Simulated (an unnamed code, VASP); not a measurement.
# Cross-check of ZnCr2S4 (Kalininite) between VASP and the unnamed code

Aim: how closely do two programs agree when they are given the same cell, functional and k mesh?

Program: the unnamed code. Level of theory: plane waves, with VASP 6.6.1 beside it; single point at PBE, DFT+U. Results are calculated unless marked as measured.

In doubt: warnings of the run leave room for a lower electronic state, so energies may not be the lowest and differences between runs may mislead.

### Step 1. Starting point

It takes space group Fd-3m (No. 227, cubic). Conventional cell: a = 9.986 Å, b = 9.986 Å, c = 9.986 Å, α = 90.00°, β = 90.00°, γ = 90.00°. Zn has 4 S at 2.32 Å nearest. Nearest to Cr lie 6 S at 2.41 Å. Nearest to S lie 1 Zn at 2.32 Å and 3 Cr at 2.41 Å. Farther neighbours and most contacts between anions are not listed.

Coordinates:

```cif
data_structure
_symmetry_space_group_name_H-M 'Fd-3m:1'
_symmetry_Int_Tables_number 227
_cell_length_a 9.9860
_cell_length_b 9.9860
_cell_length_c 9.9860
_cell_angle_alpha 90.000
_cell_angle_beta 90.000
_cell_angle_gamma 90.000
_cell_volume 995.81
loop_
_atom_site_label
_atom_site_type_symbol
_atom_site_symmetry_multiplicity
_atom_site_Wyckoff_symbol
_atom_site_fract_x
_atom_site_fract_y
_atom_site_fract_z
_atom_site_occupancy
Zn1 Zn 8 b 0.00000 0.00000 0.50000 1
Cr1 Cr 16 c 0.12500 0.12500 0.12500 1
S1 S 32 e 0.38420 0.88420 0.38420 1
```

### Step 2. VASP: single point, PBE, DFT+U

With cell and atoms fixed, the geometry can't cause a difference; cores, projectors, grids and the points listed under the comparison can.

Lines of VASP's logs that name or quote its potential files are left out.

The input, INCAR:

```
SYSTEM = ZnCr2S4
PREC = Normal
ENCUT = 350
EDIFF = 1E-06
NELM = 150
ISMEAR = -1
SIGMA = 0.1
LREAL = .FALSE.
ALGO = Normal
GGA = PE
NBANDS = 77
ISPIN = 2
MAGMOM = 0 0 3 3 -3 -3 0 0 0 0 0 0 0 0
LDAU = .TRUE.
LDAUTYPE = 2
LDAUL = -1 2 -1
LDAUU = 0 3.5 0
LDAUJ = 0 0 0
LDAUPRINT = 1
LASPH = .TRUE.
LMAXMIX = 4
LORBIT = 11
LWAVE = .FALSE.
LCHARG = .TRUE.
KPAR = 4
AMIX = 0.2
BMIX = 1E-04
AMIX_MAG = 0.8
BMIX_MAG = 1E-04
```

The input, POSCAR:

```
ZnCr2S4
1.0
    0.0000000000      4.9930000000      4.9930000000
    4.9930000000      0.0000000000      4.9930000000
    4.9930000000      4.9930000000      0.0000000000
Zn Cr S
2 4 8
Direct
    0.0000000000      0.0000000000      0.0000000000
    0.2500000000      0.2500000000      0.2500000000
    0.6250000000      0.6250000000      0.6250000000
    0.1250000000      0.6250000000      0.6250000000
    0.6250000000      0.6250000000      0.1250000000
    0.6250000000      0.1250000000      0.6250000000
    0.3842000000      0.3842000000      0.3842000000
    0.4026000000      0.8658000000      0.8658000000
    0.3842000000      0.3842000000      0.8474000000
    0.8658000000      0.4026000000      0.8658000000
    0.8474000000      0.3842000000      0.3842000000
    0.8658000000      0.8658000000      0.8658000000
    0.3842000000      0.8474000000      0.3842000000
    0.8658000000      0.8658000000      0.4026000000
```

The input, KPOINTS:

```
Automatic mesh
0
Gamma
4 4 4
0 0 0
```

PAW data sets: Zn, Cr_pv and S (PBE family, release 64).

The run is started by

```
$ mpirun -np 4 vasp_std
```

Numbers of over 12 decimals in the logs are rounded to 6 here.

What it wrote:

```text
[banner, memory and clock lines left out]
running    4 mpi-ranks, on    1 nodes
 distrk:  each k-point on    1 cores,    4 groups
 distr:  one band on    1 cores,    1 groups

 POSCAR found type information on POSCAR ZnCrS
 POSCAR found :  3 types and      14 ions
 LDA part: xc-table for (Slater+PW92), standard interpolation
 POSCAR, INCAR and KPOINTS ok, starting setup
 FFT: planning ... GRIDC
 FFT: planning ... GRID_SOFT
 FFT: planning ... GRID
 WAVECAR not read
 entering main loop
       N       E                     dE             d eps       ncg     rms          rms(c)
DAV:   1     0.112381626882E+04    0.11238E+04   -0.47716E+04  4316   0.127E+03
DAV:   2     0.809140366718E+02   -0.10429E+04   -0.99651E+03  4020   0.395E+02
DAV:   3    -0.696125155316E+02   -0.15053E+03   -0.14335E+03  4804   0.145E+02
DAV:   4    -0.788824747985E+02   -0.92700E+01   -0.91806E+01  4784   0.352E+01
DAV:   5    -0.791165858529E+02   -0.23411E+00   -0.23369E+00  4896   0.594E+00    0.309E+01
DAV:   6    -0.746259586553E+02    0.44906E+01   -0.35336E+01  5422   0.362E+01    0.195E+01
DAV:   7    -0.750944083035E+02   -0.46845E+00   -0.49171E+00  5684   0.174E+01    0.154E+01
DAV:   8    -0.751906026505E+02   -0.96194E-01   -0.25018E+00  5415   0.844E+00    0.102E+01
DAV:   9    -0.753531871455E+02   -0.16258E+00   -0.12670E+00  5219   0.886E+00    0.327E+00
DAV:  10    -0.753670470924E+02   -0.13860E-01   -0.53004E-02  5072   0.261E+00    0.152E+00
DAV:  11    -0.753625102846E+02    0.45368E-02   -0.34073E-02  5161   0.187E+00    0.665E-01
DAV:  12    -0.753623216759E+02    0.18861E-03   -0.12329E-02  4760   0.542E-01    0.480E-01
DAV:  13    -0.753625951564E+02   -0.27348E-03   -0.22907E-03  5569   0.223E-01    0.212E-01
DAV:  14    -0.753627549349E+02   -0.15978E-03   -0.31459E-04  5856   0.905E-02    0.166E-01
DAV:  15    -0.753628722152E+02   -0.11728E-03   -0.15784E-04  5371   0.842E-02    0.552E-02
DAV:  16    -0.753628930744E+02   -0.20859E-04   -0.50097E-05  4680   0.314E-02    0.201E-02
DAV:  17    -0.753628945253E+02   -0.14508E-05   -0.74926E-06  4795   0.102E-02    0.163E-02
DAV:  18    -0.753628943791E+02    0.14622E-06   -0.31587E-07  2811   0.375E-03
   1 F= -.75362894E+02 E0= -.75362613E+02  d E =-.563157E-03  mag=     0.0000
```

Parts of OUTCAR (step 2):

```text
ion  position               nearest neighbor table
   1  0.000  0.000  0.000-   8 2.32  10 2.32  12 2.32  14 2.32
   2  0.250  0.250  0.250-   7 2.32   9 2.32  11 2.32  13 2.32
   3  0.625  0.625  0.625-   8 2.41   9 2.41  10 2.41  11 2.41  13 2.41  14 2.41
   4  0.125  0.625  0.625-   9 2.41  14 2.41  10 2.41  12 2.41  13 2.41   7 2.41
   5  0.625  0.625  0.125-   8 2.41  10 2.41  11 2.41  13 2.41  12 2.41   7 2.41
   6  0.625  0.125  0.625-   9 2.41  14 2.41   7 2.41  11 2.41  12 2.41   8 2.41
   7  0.384  0.384  0.384-   2 2.32   4 2.41   5 2.41   6 2.41
   8  0.403  0.866  0.866-   1 2.32   5 2.41   3 2.41   6 2.41
   9  0.384  0.384  0.847-   2 2.32   4 2.41   6 2.41   3 2.41
  10  0.866  0.403  0.866-   1 2.32   5 2.41   4 2.41   3 2.41
  11  0.847  0.384  0.384-   2 2.32   5 2.41   3 2.41   6 2.41
  12  0.866  0.866  0.866-   1 2.32   4 2.41   5 2.41   6 2.41
  13  0.384  0.847  0.384-   2 2.32   5 2.41   4 2.41   3 2.41
  14  0.866  0.866  0.403-   1 2.32   4 2.41   6 2.41   3 2.41

  LATTYP: Found a face centered cubic cell.
 ALAT       =     9.9860000000

 Subroutine GETGRP returns: Found 48 space group operations
 (whereof 24 operations were pure point group operations)

The static configuration has the point symmetry T_d .
 The point group associated with its full space group is O_h .

 Found     13 irreducible k-points:

   k-points           NKPTS =     13   k-points in BZ     NKDIM =     13   number of bands    NBANDS=     77

   dimension x,y,z NGX =    32 NGY =   32 NGZ =   32
   dimension x,y,z NGXF=    64 NGYF=   64 NGZF=   64

   ENCUT  =  350.0 eV  25.72 Ry    5.07 a.u.  10.77 10.77 10.77*2*pi/ulx,y,z

   NELECT =     120.0000    total number of electrons

 k-points in reciprocal lattice and weights: Automatic mesh
   0.00000000  0.00000000  0.00000000       0.016
   0.25000000  0.00000000  0.00000000       0.125
   0.50000000  0.00000000  0.00000000       0.062
   0.25000000  0.25000000  0.00000000       0.062
   0.00000000  0.25000000  0.25000000       0.031
   0.50000000  0.25000000  0.00000000       0.250
   0.00000000  0.50000000  0.25000000       0.125
  -0.25000000  0.25000000  0.00000000       0.125
   0.00000000 -0.25000000  0.25000000       0.062
   0.50000000  0.50000000  0.00000000       0.031
   0.00000000  0.50000000  0.50000000       0.016
  -0.25000000  0.50000000  0.25000000       0.062
   0.50000000  0.25000000 -0.25000000       0.031

atom =   3  type =  2  l = 2

 onsite density matrix

spin component  1

  0.9142 -0.0030 -0.0043 -0.0037 -0.0019
 -0.0030  0.9134  0.0058 -0.0030 -0.0101
 -0.0043  0.0058  0.3791  0.0038 -0.0081
 -0.0037 -0.0030  0.0038  0.9142  0.0028
 -0.0019 -0.0101 -0.0081  0.0028  0.3885

spin component  2

  0.0303 -0.0006  0.0021 -0.0002 -0.0004
 -0.0006  0.0337 -0.0002 -0.0006  0.0004
  0.0021 -0.0002  0.2175 -0.0007  0.0041
 -0.0002 -0.0006 -0.0007  0.0303 -0.0020
 -0.0004  0.0004  0.0041 -0.0020  0.2128

 occupancies and eigenvectors

  o =  0.0299  v =  0.0000  0.0000  0.0000  0.0000  0.0000  0.6880  0.2310 -0.0050  0.6880  0.0087      0.0000  0.0000  0.0000  0.0000  0.0000  0.0000  0.0000  0.0000  0.0000  0.0000
  o =  0.0305  v =  0.0000  0.0000  0.0000  0.0000  0.0000  0.7071  0.0000 -0.0105 -0.7071 -0.0061      0.0000  0.0000  0.0000  0.0000  0.0000  0.0000  0.0000  0.0000  0.0000  0.0000
  o =  0.0339  v =  0.0000  0.0000  0.0000  0.0000  0.0000  0.1633 -0.9730 -0.0025  0.1633  0.0044      0.0000  0.0000  0.0000  0.0000  0.0000  0.0000  0.0000  0.0000  0.0000  0.0000
  o =  0.2105  v =  0.0000  0.0000  0.0000  0.0000  0.0000 -0.0077  0.0026 -0.5000 -0.0077  0.8660      0.0000  0.0000  0.0000  0.0000  0.0000  0.0000  0.0000  0.0000  0.0000  0.0000
  o =  0.2199  v =  0.0000  0.0000  0.0000  0.0000  0.0000  0.0086  0.0000  0.8660 -0.0086  0.5000      0.0000  0.0000  0.0000  0.0000  0.0000  0.0000  0.0000  0.0000  0.0000  0.0000
  o =  0.3744  v = -0.0086  0.0000 -0.8660  0.0086 -0.5000  0.0000  0.0000  0.0000  0.0000  0.0000      0.0000  0.0000  0.0000  0.0000  0.0000  0.0000  0.0000  0.0000  0.0000  0.0000
  o =  0.3929  v =  0.0009 -0.0223  0.4999  0.0009 -0.8658  0.0000  0.0000  0.0000  0.0000  0.0000      0.0000  0.0000  0.0000  0.0000  0.0000  0.0000  0.0000  0.0000  0.0000  0.0000
  o =  0.9075  v = -0.5803 -0.5713 -0.0059 -0.5803  0.0102  0.0000  0.0000  0.0000  0.0000  0.0000      0.0000  0.0000  0.0000  0.0000  0.0000  0.0000  0.0000  0.0000  0.0000  0.0000
  o =  0.9167  v = -0.4041  0.8204  0.0095 -0.4041 -0.0165  0.0000  0.0000  0.0000  0.0000  0.0000      0.0000  0.0000  0.0000  0.0000  0.0000  0.0000  0.0000  0.0000  0.0000  0.0000
  o =  0.9179  v =  0.7071  0.0000 -0.0105 -0.7071 -0.0061  0.0000  0.0000  0.0000  0.0000  0.0000      0.0000  0.0000  0.0000  0.0000  0.0000  0.0000  0.0000  0.0000  0.0000  0.0000

atom =   4  type =  2  l = 2

 onsite density matrix

spin component  1

  0.9142  0.0030  0.0043 -0.0037  0.0019
  0.0030  0.9134  0.0058  0.0030 -0.0101
  0.0043  0.0058  0.3791 -0.0038 -0.0081
[...]
o =  0.9179  v =  0.0000  0.0000  0.0000  0.0000  0.0000  0.7071  0.0000  0.0105  0.7071  0.0061      0.0000  0.0000  0.0000  0.0000  0.0000  0.0000  0.0000  0.0000  0.0000  0.0000

 average (electrostatic) potential at core
       1 -33.9926       2 -33.9926       3 -71.4712       4 -71.4712       5 -71.4712
       6 -71.4712       7 -86.0378       8 -86.0378       9 -86.0378      10 -86.0378
      11 -86.0378      12 -86.0378      13 -86.0378      14 -86.0378

 E-fermi :   5.4462

 spin component 1
 k-point     1 :       0.0000    0.0000    0.0000
  band No.  band energies     occupation
    ...
     56       3.3180      1.00000
     57       3.4953      1.00000
     58       4.7679      0.99887
     59       4.7698      0.99885
     60       4.7721      0.99882
     61       6.6697      0.00000
     62       6.9082      0.00000
     63       7.0720      0.00000
     64       7.1788      0.00000
     65       7.4109      0.00000
    ...

 k-point     2 :       0.2500    0.0000    0.0000
  band No.  band energies     occupation
    ...
     56       3.4609      1.00000
     57       3.4613      1.00000
     58       3.8732      1.00000
     59       4.6517      0.99965
     60       4.6846      0.99951
     61       6.7800      0.00000
     62       6.8767      0.00000
     63       7.0777      0.00000
     64       7.1362      0.00000
     65       7.1919      0.00000
    ...

 k-point     3 :       0.5000    0.0000    0.0000
  band No.  band energies     occupation
    ...
     56       3.5801      1.00000
     57       3.6174      1.00000
     58       3.8938      1.00000
     59       4.4009      0.99997
     60       4.4090      0.99997
     61       6.6900      0.00000
     62       6.8028      0.00000
     63       6.9244      0.00000
     64       6.9753      0.00000
     65       7.4451      0.00000
    ...

 k-point     4 :       0.2500    0.2500    0.0000
  band No.  band energies     occupation
    ...
     56       3.4175      1.00000
     57       3.4398      1.00000
     58       3.8809      1.00000
     59       4.4909      0.99993
     60       4.4975      0.99992
     61       6.5677      0.00001
     62       6.5779      0.00001
     63       7.1885      0.00000
     64       7.3214      0.00000
     65       7.3922      0.00000
    ...

 k-point     5 :       0.0000    0.2500    0.2500
  band No.  band energies     occupation
    ...
     56       3.3875      1.00000
     57       3.4327      1.00000
     58       3.8571      1.00000
     59       4.4638      0.99995
     60       4.5456      0.99988
     61       6.4607      0.00004
     62       6.7004      0.00000
     63       7.0408      0.00000
     64       7.1676      0.00000
     65       7.3048      0.00000
    ...

 k-point     6 :       0.5000    0.2500    0.0000
  band No.  band energies     occupation
    ...
     56       3.3770      1.00000
     57       3.7375      1.00000
     58       3.7849      1.00000
     59       4.0164      1.00000
     60       4.2878      0.99999
     61       6.4358      0.00005
     62       6.4472      0.00004
     63       6.9909      0.00000
     64       7.1940      0.00000
     65       7.7342      0.00000
    ...

  Total        6.4768513      6.2535884      6.2535884      0.0000000      0.0000000      0.0000000
  in kB       41.6830809     40.2462279     40.2462279      0.0000000      0.0000000      0.0000000
  external PRESSURE =      40.7251789 kB  Pullay stress =       0.0000000 kB

  energy-cutoff  :      350.00
  volume of cell :      248.95
      direct lattice vectors                 reciprocal lattice vectors
     0.000000000  4.993000000  4.993000000    -0.100140196  0.100140196  0.100140196
     4.993000000  0.000000000  4.993000000     0.100140196 -0.100140196  0.100140196
     4.993000000  4.993000000  0.000000000     0.100140196  0.100140196 -0.100140196

 POSITION                                       TOTAL-FORCE (eV/Angst)
 -----------------------------------------------------------------------------------
      0.00000      0.00000      0.00000        -0.000000     -0.000000     -0.000000
      2.49650      2.49650      2.49650        -0.000000     -0.000000     -0.000000
      6.24125      6.24125      6.24125        -0.000000     -0.000000     -0.000000
      6.24125      3.74475      3.74475        -0.000000     -0.000000     -0.000000
      3.74475      3.74475      6.24125        -0.000000     -0.000000     -0.000000
      3.74475      6.24125      3.74475        -0.000000     -0.000000     -0.000000
      3.83662      3.83662      3.83662        -0.142077     -0.111533     -0.111533
      8.64588      6.33312      6.33312         0.142077     -0.111533     -0.111533
      6.14938      6.14938      3.83662         0.142077      0.111533     -0.111533
      6.33312      8.64588      6.33312        -0.142077      0.111533     -0.111533
      3.83662      6.14938      6.14938        -0.142077      0.111533      0.111533
      8.64588      8.64588      8.64588         0.142077      0.111533      0.111533
      6.14938      3.83662      6.14938         0.142077     -0.111533      0.111533
      6.33312      6.33312      8.64588        -0.142077     -0.111533      0.111533
 -----------------------------------------------------------------------------------
    total drift:                                0.000000      0.000000      0.000000

  FREE ENERGIE OF THE ION-ELECTRON SYSTEM (eV)
  ---------------------------------------------------
  free  energy   TOTEN  =       -75.3628943791 eV

  energy  without entropy=      -75.3623312221  energy(sigma->0) =      -75.36261280

 total charge
# of ion       s       p       d       tot
------------------------------------------
    1        0.523   0.484   9.791  10.798
    2        0.523   0.484   9.791  10.798
    3        0.289   6.292   4.008  10.589
    4        0.289   6.292   4.008  10.589
    5        0.289   6.292   4.008  10.589
    6        0.289   6.292   4.008  10.589
    7        1.322   2.452   0.000   3.774
    8        1.322   2.452   0.000   3.774
    9        1.322   2.452   0.000   3.774
   10        1.322   2.452   0.000   3.774
   11        1.322   2.452   0.000   3.774
   12        1.322   2.452   0.000   3.774
   13        1.322   2.452   0.000   3.774
   14        1.322   2.452   0.000   3.774
--------------------------------------------------
tot         12.777  45.753  35.615  94.145

 magnetization (x)
# of ion       s       p       d       tot
------------------------------------------
    1        0.000   0.000   0.000   0.000
    2        0.000   0.000   0.000   0.000
    3        0.026   0.031   2.977   3.035
    4        0.026   0.031   2.977   3.035
    5       -0.026  -0.031  -2.977  -3.035
    6       -0.026  -0.031  -2.977  -3.035
    7        0.003   0.030   0.000   0.033
    8        0.003   0.030   0.000   0.033
    9       -0.003  -0.030   0.000  -0.033
   10       -0.003  -0.030   0.000  -0.033
   11        0.003   0.030   0.000   0.033
   12        0.003   0.030   0.000   0.033
   13       -0.003  -0.030   0.000  -0.033
   14       -0.003  -0.030   0.000  -0.033
--------------------------------------------------
tot          0.000   0.000   0.000   0.000

[... 6 further parts left out ...]
```

The magnetic state follows from one typed start and may not be the lowest.

(Part 1 of 2 ends here.)

[Lines on the potential files, build, host, timing and source positions are cut from VASP's logs without a mark.]

[Logs are printed without paths, hosts, clocks, repeated set-up lines and the standing remarks that a program may print on its own settings, such as how far it seeks lower states.]

[Hosts, paths, dates, database ids (printed as entryN), source tags and the programs' standing remarks are cut or masked in the printed files.]
